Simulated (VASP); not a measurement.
A calculation with VASP 6.6.1 of LiCr2O4 (native input, structure from a POSCAR):

The input INCAR:

```
SYSTEM = LiCr2O4
  ALGO = Normal
  EDIFF = 1E-7
  ENCUT = 550
  GGA = PE
  ISIF = 2
  ISMEAR = 0
  ISPIN = 2
  LASPH = .True.
  LCHARG = .False.
  LMAXMIX = 4
  LORBIT = 11
  LREAL = .False.
  LWAVE = .False.
  MAGMOM = 3 3 0 0 0 0 0
  NELM = 120
  PREC = Accurate
  SIGMA = 0.1
```

KPOINTS

```
k-points
0
Gamma
  6 9 6
  0 0 0
```

File POSCAR:

```
LiCr2O4
1.0
    4.7328273544      0.0000000000      0.0000000000
    0.0000000000      2.9797220000      0.0000000000
   -0.1010059637      0.0000000000      4.7513128066
Cr O Li
2 4 1
Direct
    0.0000000000      0.9889740000      0.0000000000
    0.5000000000      0.5110450000      0.5000000000
    0.6975370000      0.0025180000      0.3093430000
    0.3024630000      0.0025180000      0.6906570000
    0.1984360000      0.4975390000      0.2056120000
    0.8015640000      0.4975390000      0.7943880000
    0.0000000000      0.2498660000      0.5000000000
```

Potentials or basis: VASP PAW PBE potentials, release 64 (Cr_sv_GW, O_GW, Li_GW).

Command:

```console
$ cat potpaw_PBE.64/Cr_sv_GW/POTCAR potpaw_PBE.64/O_GW/POTCAR potpaw_PBE.64/Li_GW/POTCAR > POTCAR
$ mpirun -np 1 vasp_std > vasp.out
```

The cell comes from a database or a generator and needn't be the stable form of this composition.

**Question.** Write the same calculation in another form: ASE script, structure typed inline.

**Answer.** As run:

Contents of run.py:

```python
from ase import Atoms
from ase.calculators.vasp import Vasp
from ase.dft.bandgap import bandgap

atoms = Atoms(
    ['Cr', 'Cr', 'O', 'O', 'O', 'O', 'Li'],
    cell=[[4.7328273544, 0.0, 0.0], [0.0, 2.979722, 0.0], [-0.1010059637, 0.0, 4.7513128066]],
    scaled_positions=[[0.0, 0.988974, 0.0], [0.5, 0.511045, 0.5], [0.697537, 0.002518, 0.309343], [0.302463, 0.002518, 0.690657], [0.198436, 0.497539, 0.205612], [0.801564, 0.497539, 0.794388], [0.0, 0.249866, 0.5]],
    pbc=True,
)
atoms.set_initial_magnetic_moments([3.0, 3.0, 0.0, 0.0, 0.0, 0.0, 0.0])
calc = Vasp(
    directory='calc',
    xc='pbe',
    pp='PBE',
    setups={'base': 'minimal', 'Cr': '_sv_GW', 'O': '_GW', 'Li': '_GW'},
    prec='Accurate',
    encut=550,
    ediff=1e-06,
    ismear=0,
    sigma=0.1,
    lreal=False,
    lasph=True,
    nelm=120,
    algo='Fast',
    isif=2,
    lwave=False,
    lcharg=True,
    ispin=2,
    lorbit=11,
    lmaxmix=4,
    lelf=True,
    lvhar=True,
    kpts=[6, 9, 6],
    gamma=True,
    nbands=40,
)
atoms.calc = calc

print('energy (eV):', atoms.get_potential_energy())
print('free energy (eV):', atoms.get_potential_energy(force_consistent=True))
print('forces (eV/A):')
print(atoms.get_forces())
print('stress (eV/A^3, Voigt):', atoms.get_stress())
print('Fermi level (eV):', calc.get_fermi_level())
print('moment (muB):', atoms.get_magnetic_moment())
print('site moments (muB):', atoms.get_magnetic_moments())
gap, top, bottom = bandgap(calc)
print('band gap (eV):', gap, 'from (spin, k, band)', top, 'to', bottom)
```

Potentials or basis: VASP PAW PBE potentials, release 64 (Cr_sv_GW, O_GW, Li_GW).

Launch:

```console
$ python run.py
```

Both were run:

|  | native input, structure from a POSCAR | ASE script, structure typed inline |
| --- | --- | --- |
| Pressure | -8.6 GPa | -8.6 GPa |
| Largest force | 0.690 eV/Å | 0.689 eV/Å |
| Band gap on the k mesh | none (metal or under the smearing width) | none (metal or under the smearing width) |
| Net moment | 5.00 μB per cell | 5.00 μB per cell |
| Site moments | Cr +2.42, +2.24; O -0.03, -0.04; Li +0.01 μB | Cr +2.42, +2.24; O -0.03, -0.04; Li +0.01 μB |
| Valence electrons inside the program's atomic spheres | Cr 11.68, 11.70; O 4.94, 4.95; Li 0.92 | Cr 11.68, 11.70; O 4.94, 4.95; Li 0.92 |

Keys that steer only the numerical path or the files written may differ.

Caveat: semilocal functionals often make such compounds metallic where correlation or magnetic order opens a gap, which also shifts bond lengths; only a ferromagnetic start was run, and an antiferromagnetic order may lie lower in energy.

Of two timed runs behind this (PBE single point; inputs of 7 atoms), the shorter needed 8.9 min of wall time and the longer 12 min, on one MPI rank of Intel Xeon Platinum 8488C (Sapphire Rapids). The hosts were shared, so the times are rough.
